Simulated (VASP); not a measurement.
# Si (Fd-3m) in VASP: a series of runs

Si is run at these levels: PBEsol; tasks: vibrations by perturbation theory.

Program: VASP 6.6.1. These are calculated values, not measurements. Logs are shortened: lines on timing, memory, paths and dates and some standing lists are left out, and cuts for length are marked.

### 1 The cell of the first run

Symmetry: Fd-3m, No. 227, cubic system. Conventional cell: a = 5.397 Å, b = 5.397 Å, c = 5.397 Å, α = 90.00°, β = 90.00°, γ = 90.00°. Si (site symmetry -43m) has 4 Si at 2.34 Å within 3.1 Å.

### 2 Vibrations by perturbation theory, PBEsol (phonons at volume x 0.98)

Contents of INCAR:

```
SYSTEM = Si
PREC     = Accurate       ! precision mode
ENCUT    = 520            ! plane-wave cutoff, eV
EDIFF    = 1E-8           ! SCF threshold, eV
ISMEAR   = 0              ! smearing method
SIGMA    = 0.01           ! smearing width, eV
LREAL    = .FALSE.        ! projectors in reciprocal space
LASPH    = .TRUE.         ! aspherical terms in the spheres
NELM     = 80             ! most SCF steps
ALGO     = Normal         ! electronic algorithm
ISIF     = 2              ! what is computed and relaxed
LWAVE    = .FALSE.        ! write WAVECAR
LCHARG   = .FALSE.        ! write CHGCAR
GGA      = PS             ! functional
IBRION   = 8              ! ionic algorithm
NSW      = 1              ! ionic steps
LEPSILON = .TRUE.         ! dielectric tensor by DFPT
```

Contents of KPOINTS:

```
regular mesh
0
G
  12 12 12
  0 0 0
```

Contents of POSCAR:

```
Si
1.0
    0.0000000000      2.6985190192      2.6985190192
    2.6985190192      0.0000000000      2.6985190192
    2.6985190192      2.6985190192      0.0000000000
Si
2
Direct
    0.5000000000      0.5000000000      0.5000000000
    0.7500000000      0.7500000000      0.7500000000
```

Potentials or basis: VASP PAW PBE potentials, release 64 (Si).

Command:

```sh
$ cat potpaw_PBE.64/Si/POTCAR > POTCAR
$ mpirun -np 1 vasp_std > vasp.out
```

OUTCAR:

```text
SYSTEM = Si
   PREC = Accurate
   ENCUT = 520
   EDIFF = 1E-8
   ISMEAR = 0
   LREAL = .FALSE.
   LASPH = .TRUE.
   NELM = 80
   ISIF = 2
   GGA = PS
   IBRION = 8
   NSW = 1
   LEPSILON = .TRUE.

 ion  position               nearest neighbor table
   1  0.500  0.500  0.500-   2 2.34   2 2.34   2 2.34   2 2.34
   2  0.750  0.750  0.750-   1 2.34   1 2.34   1 2.34   1 2.34

  LATTYP: Found a face centered cubic cell.
 ALAT       =     5.3970380384

  Lattice vectors:

 A1 = (   0.0000000000,   2.6985190192,   2.6985190192)
 A2 = (   2.6985190192,   0.0000000000,   2.6985190192)
 A3 = (   2.6985190192,   2.6985190192,   0.0000000000)

Analysis of symmetry for initial positions (statically):
=====================================================================
 Subroutine PRICEL returns:
 Original cell was already a primitive cell.

 Routine SETGRP: Setting up the symmetry group for a
 face centered cubic supercell.

 Subroutine GETGRP returns: Found 48 space group operations
 (whereof 24 operations were pure point group operations)
 out of a pool of 48 trial point group operations.

The static configuration has the point symmetry T_d .
 The point group associated with its full space group is O_h .

Analysis of symmetry for dynamics (positions and initial velocities):
=====================================================================
 Subroutine PRICEL returns:
 Original cell was already a primitive cell.

 Routine SETGRP: Setting up the symmetry group for a
 face centered cubic supercell.

 Subroutine GETGRP returns: Found 48 space group operations
 (whereof 24 operations were pure point group operations)
 out of a pool of 48 trial point group operations.

The dynamic configuration has the point symmetry T_d .
 The point group associated with its full space group is O_h .

 Subroutine INISYM returns: Found 48 space group operations
 (whereof 24 operations are pure point group operations),
 and found     1 'primitive' translations

----------------------------------------------------------------------------------------

                                     Primitive cell

  volume of cell :      39.3013

  direct lattice vectors                    reciprocal lattice vectors
     0.000000000  2.698519019  2.698519019    -0.185286817  0.185286817  0.185286817
     2.698519019  0.000000000  2.698519019     0.185286817 -0.185286817  0.185286817
     2.698519019  2.698519019  0.000000000     0.185286817  0.185286817 -0.185286817

  length of vectors
     3.816282195  3.816282195  3.816282195     0.320926181  0.320926181  0.320926181

  position of ions in fractional coordinates (direct lattice)
     0.500000000  0.500000000  0.500000000
     0.750000000  0.750000000  0.750000000

  ion indices of the primitive-cell ions
   primitive index   ion index
                 1           1
                 2           2

----------------------------------------------------------------------------------------

 KPOINTS: regular mesh

Automatic generation of k-mesh.
[... 412 lines left out ...]
 ------------------------------------------------------
          14.152002     0.000000    -0.000000
           0.000000    14.152002    -0.000000
           0.000000    -0.000000    14.152002
 ------------------------------------------------------

 Free energy of the ion-electron system (eV)
  ---------------------------------------------------
  ---------------------------------------------------
  free energy    TOTEN  =        -1.43380317 eV

  energy without entropy =       -1.43380317

------------------------ aborting loop because EDIFF is reached ----------------------------------------

--------------------------------------- Ionic step        2  -------------------------------------------

------------------------ aborting loop because EDIFF is reached ----------------------------------------

--------------------------------------- Ionic step        3  -------------------------------------------

------------------------ aborting loop because EDIFF is reached ----------------------------------------

 PIEZOELECTRIC TENSOR FIELD DIRECTION 3  (e Angst)
 -----------------------------------------------------------------------------
     0.00119 -0.00000  0.00000           (  0.00000 -0.00000  0.00000)
    -0.00000  0.00119  0.00000           ( -0.00000  0.00000  0.00000)
     0.00000  0.00000 -0.00728           (  0.00000  0.00000  0.00000)

 PIEZOELECTRIC TENSOR FIELD DIRECTION 3  (C/m^2)
 -----------------------------------------------------------------------------
     0.00048 -0.00000  0.00000
    -0.00000  0.00048  0.00000
     0.00000  0.00000 -0.00297

--------------------------------------- Ionic step        4  -------------------------------------------

 Free energy of the ion-electron system (eV)
  ---------------------------------------------------
  ---------------------------------------------------
  free energy    TOTEN  =        -0.01734596 eV

  energy without entropy =       -0.01734596

------------------------ aborting loop because EDIFF is reached ----------------------------------------

 INTERNAL STRAIN TENSOR  FOR ION    1  DIRECTION 1   (eV/Angst):
 -----------------------------------------------------------------------------
    -0.00658  0.00000  0.00000
     0.00000  0.00403 10.50524
     0.00000 10.50524  0.00403

 MACROSCOPIC STATIC DIELECTRIC TENSOR (including local field effects in DFT)
 ------------------------------------------------------
          13.419906     0.000000    -0.000000
          -0.000000    13.419906     0.000000
          -0.000000    -0.000000    13.419906
 ------------------------------------------------------

 PIEZOELECTRIC TENSOR (including local field effects)  for field in x, y, z        (e  Angst)
          XX          YY          ZZ          XY          YZ          ZX
  --------------------------------------------------------------------------------
  x    -0.00000    -0.00000     0.00000     0.00000    -0.00000    -0.00000
  y    -0.00000    -0.00000    -0.00000    -0.00000     0.00000     0.00000
  z     0.00000     0.00000    -0.00000    -0.00000    -0.00000     0.00000

 PIEZOELECTRIC TENSOR (including local field effects)  for field in x, y, z        (C/m^2)
          XX          YY          ZZ          XY          YZ          ZX
  --------------------------------------------------------------------------------
  x    -0.00000    -0.00000     0.00000     0.00000    -0.00000    -0.00000
  y    -0.00000    -0.00000    -0.00000    -0.00000     0.00000     0.00000
  z     0.00000     0.00000    -0.00000    -0.00000    -0.00000     0.00000

 BORN EFFECTIVE CHARGES (including local field effects) (in |e|, cummulative output)
 ---------------------------------------------------------------------------------
 ion    1
    1    -0.00000     0.00000     0.00000
    2     0.00000    -0.00000     0.00000
    3     0.00000     0.00000    -0.00000
 ion    2
    1     0.00000     0.00000     0.00000
    2     0.00000     0.00000     0.00000
    3    -0.00000     0.00000     0.00000

 INTERNAL STRAIN TENSOR FOR ION    2 for displacements in x,y,z  (eV/Angst):
          X           Y           Z          XY          YZ          ZX
  --------------------------------------------------------------------------------
  x     0.00000     0.00000     0.00000     0.00000   -10.50524     0.00000
  y     0.00000     0.00000     0.00000     0.00000     0.00000   -10.50524
  z     0.00000     0.00000     0.00000   -10.50524     0.00000     0.00000

 SECOND DERIVATIVES (NOT SYMMETRIZED)
 ------------------------------------
               1X          1Y          1Z          2X          2Y          2Z
  1X   -13.924733    0.000000    0.000000   13.924733    0.000000    0.000000
  1Y     0.000000  -13.924733    0.000000    0.000000   13.924733    0.000000
  1Z     0.000000    0.000000  -13.924733    0.000000    0.000000   13.924733
  2X    13.924733    0.000000    0.000000  -13.924733    0.000000    0.000000
  2Y     0.000000   13.924733    0.000000    0.000000  -13.924733    0.000000
  2Z     0.000000    0.000000   13.924733    0.000000    0.000000  -13.924733

 Eigenvectors and eigenvalues of the dynamical matrix
 ----------------------------------------------------

   1 f  =   15.567610 THz    97.814179 2PiTHz  519.279580 cm-1    64.382433 meV
             X         Y         Z           dx          dy          dz
      2.698519  2.698519  2.698519     0.000000   -0.707107    0.000000
      4.047779  4.047779  4.047779     0.000000    0.707107    0.000000
[... 21 lines left out ...]
   6 f  =    0.000000 THz     0.000000 2PiTHz    0.000000 cm-1     0.000000 meV
             X         Y         Z           dx          dy          dz
      2.698519  2.698519  2.698519     0.000000    0.000000    0.707107
      4.047779  4.047779  4.047779     0.000000    0.000000    0.707107

--------------------------------------------------------------------------------------------------------

 MACROSCOPIC STATIC DIELECTRIC TENSOR IONIC CONTRIBUTION
 ------------------------------------------------------
           0.000000     0.000000    -0.000000
           0.000000     0.000000     0.000000
          -0.000000     0.000000     0.000000
 ------------------------------------------------------

 ELASTIC MODULI CONTR FROM IONIC RELAXATION (kBar)
 Direction    XX          YY          ZZ          XY          YZ          ZX
 --------------------------------------------------------------------------------
 XX          -0.0000     -0.0000     -0.0000      0.0000      0.0000      0.0000
 YY          -0.0000     -0.0000     -0.0000      0.0000      0.0000      0.0000
 ZZ          -0.0000     -0.0000     -0.0000      0.0000      0.0000      0.0000
 XY           0.0000      0.0000      0.0000   -323.0944      0.0000      0.0000
 YZ           0.0000      0.0000      0.0000      0.0000   -323.0944      0.0000
 ZX           0.0000      0.0000      0.0000      0.0000      0.0000   -323.0944
 --------------------------------------------------------------------------------

 PIEZOELECTRIC TENSOR IONIC CONTR  for field in x, y, z        (C/m^2)
          XX          YY          ZZ          XY          YZ          ZX
  --------------------------------------------------------------------------------
  x     0.00000     0.00000     0.00000     0.00000    -0.00000     0.00000
  y     0.00000     0.00000     0.00000     0.00000     0.00000    -0.00000
  z     0.00000     0.00000    -0.00000    -0.00000     0.00000     0.00000
```

Wall time 4.9 min (1 thread of Intel Xeon Platinum 8259CL at 2.50GHz (Skylake/Cascade Lake), shared host); peak memory 0.31 GiB.

What came out:

```yaml
Electronic_dielectric_tensor_diagonal: 13.42
Born_charges_mean_of_the_diagonal: Si +0.00 e
Highest_phonon_frequency_at_Γ: 519 cm⁻¹
```

Phonon frequencies in cm⁻¹ (negative: imaginary):
| q point | frequencies |
| --- | --- |
| (0.000, 0.000, 0.000) | 0 0 0 519 519 519 |

Electronic dielectric tensor:
```
13.42  0.00  0.00
 0.00 13.42  0.00
 0.00  0.00 13.42
```

Born effective charge tensors (e):
atom 1, Si
```
0.00 0.00 0.00
0.00 0.00 0.00
0.00 0.00 0.00
```
atom 2, Si
```
0.00 0.00 0.00
0.00 0.00 0.00
0.00 0.00 0.00
```

Caveat: the cell differs from its parent crystal (phonons at volume x 0.98); the cell wasn't relaxed at this level first, which shifts response properties; the PAW data sets were made with another functional, which shifts forces and pressure a little.

### 3 Vibrations by perturbation theory, PBEsol

This run uses another cell than the first one, of 20.05 Å³/atom, 1.020 times its volume.

Contents of INCAR:

```
PREC     = Accurate       # precision mode
ENCUT    = 520            # plane-wave cutoff, eV
EDIFF    = 1E-8           # SCF threshold, eV
ISMEAR   = 0              # smearing method
SIGMA    = 0.01           # smearing width, eV
LREAL    = F              # projectors in reciprocal space
LASPH    = T              # aspherical terms in the spheres
NELM     = 60             # most SCF steps
ALGO     = Normal         # electronic algorithm
ISIF     = 2              # what is computed and relaxed
LWAVE    = F              # write WAVECAR
LCHARG   = F              # write CHGCAR
GGA      = PS             # functional
IBRION   = 8              # ionic algorithm
NSW      = 1              # ionic steps
LEPSILON = T              # dielectric tensor by DFPT
```

Contents of KPOINTS:

```
Automatic mesh
0
Gamma
  12 12 12
```

Contents of POSCAR:

```
Si
1.0
    0.0000000000      2.7167528090      2.7167528090
    2.7167528090      0.0000000000      2.7167528090
    2.7167528090      2.7167528090      0.0000000000
Si
2
Direct
    0.5000000000      0.5000000000      0.5000000000
    0.7500000000      0.7500000000      0.7500000000
```

Potentials or basis: VASP PAW PBE potentials, release 64 (Si).

Command:

```sh
$ cat potpaw_PBE.64/Si/POTCAR > POTCAR
$ mpirun -np 1 vasp_std > vasp.out
```

OUTCAR:

```text
PREC = Accurate
   ENCUT = 520
   EDIFF = 1E-8
   ISMEAR = 0
   LREAL = F
   LASPH = T
   NELM = 60
   ISIF = 2
   GGA = PS
   IBRION = 8
   NSW = 1
   LEPSILON = T

 ion  position               nearest neighbor table
   1  0.500  0.500  0.500-   2 2.35   2 2.35   2 2.35   2 2.35
   2  0.750  0.750  0.750-   1 2.35   1 2.35   1 2.35   1 2.35

  LATTYP: Found a face centered cubic cell.
[... 589 lines left out ...]
      2.716753  2.716753  2.716753     0.707107    0.000000    0.000000
      4.075129  4.075129  4.075129    -0.707107    0.000000    0.000000
[... 21 lines left out ...]
   6 f  =    0.000000 THz     0.000000 2PiTHz    0.000000 cm-1     0.000000 meV
             X         Y         Z           dx          dy          dz
      2.716753  2.716753  2.716753     0.707107    0.000000    0.000000
      4.075129  4.075129  4.075129     0.707107    0.000000    0.000000

--------------------------------------------------------------------------------------------------------

 MACROSCOPIC STATIC DIELECTRIC TENSOR IONIC CONTRIBUTION
 ------------------------------------------------------
           0.000000     0.000000    -0.000000
           0.000000     0.000000    -0.000000
          -0.000000    -0.000000     0.000000
 ------------------------------------------------------

 ELASTIC MODULI CONTR FROM IONIC RELAXATION (kBar)
 Direction    XX          YY          ZZ          XY          YZ          ZX
 --------------------------------------------------------------------------------
 XX          -0.0000      0.0000      0.0000     -0.0000      0.0000     -0.0000
 YY           0.0000     -0.0000     -0.0000     -0.0000     -0.0000      0.0000
 ZZ           0.0000     -0.0000     -0.0000      0.0000     -0.0000     -0.0000
 XY          -0.0000     -0.0000      0.0000   -275.3869      0.0000      0.0000
 YZ           0.0000     -0.0000     -0.0000      0.0000   -275.3869      0.0000
 ZX          -0.0000      0.0000     -0.0000      0.0000      0.0000   -275.3869
 --------------------------------------------------------------------------------

 PIEZOELECTRIC TENSOR IONIC CONTR  for field in x, y, z        (C/m^2)
          XX          YY          ZZ          XY          YZ          ZX
  --------------------------------------------------------------------------------
  x    -0.00000     0.00000     0.00000     0.00000     0.00000     0.00000
  y     0.00000    -0.00000     0.00000    -0.00000     0.00000     0.00000
  z     0.00000     0.00000    -0.00000     0.00000    -0.00000    -0.00000
```

OSZICAR:

```text
N       E                     dE             d eps       ncg     rms          rms(c)
DAV:   1     0.779739360858E+01    0.77974E+01   -0.34250E+03  1152   0.810E+02
DAV:   2    -0.114747398931E+02   -0.19272E+02   -0.18728E+02  1800   0.851E+01
[... 141 lines left out ...]
RMM:   7    -0.172838551463E-01    0.43958E-06    0.54566E-07  7488   0.578E-04    0.581E-05
RMM:   8    -0.172840636660E-01   -0.20852E-06    0.74945E-08  7773   0.872E-05    0.283E-05
RMM:   9    -0.172840203259E-01    0.43340E-07   -0.66664E-09  7634   0.426E-05    0.416E-06
RMM:  10    -0.172840527656E-01   -0.32440E-07   -0.86280E-09  7913   0.124E-05    0.267E-06
RMM:  11    -0.172840378112E-01    0.14954E-07    0.10046E-09  7032   0.709E-06    0.484E-07
RMM:  12    -0.172840395199E-01   -0.17087E-08   -0.53247E-09  4388   0.417E-06    0.319E-07
 Linear response finished
```

Wall time 6.1 min (1 thread of Intel Xeon Platinum 8259CL at 2.50GHz (Skylake/Cascade Lake), shared host); peak memory 0.33 GiB.

Results:

| Quantity | Value |
| --- | --- |
| Electronic dielectric tensor (diagonal) | 13.49 |
| Born charges (mean of the diagonal) | Si +0.00 e |
| Highest phonon frequency at Γ | 509 cm⁻¹ |

Phonon frequencies in cm⁻¹ (negative: imaginary):
```
              q point        frequencies
(0.000, 0.000, 0.000)  0 0 0 509 509 509
```

Electronic dielectric tensor:
```
13.49  0.00  0.00
 0.00 13.49  0.00
 0.00  0.00 13.49
```

Born effective charge tensors (e):
atom 1, Si
```
0.00 0.00 0.00
0.00 0.00 0.00
0.00 0.00 0.00
```
atom 2, Si
```
0.00 0.00 0.00
0.00 0.00 0.00
0.00 0.00 0.00
```

Caveat: the PAW data sets were made with another functional, which shifts forces and pressure a little.

(Continued in part 2 of 2.)
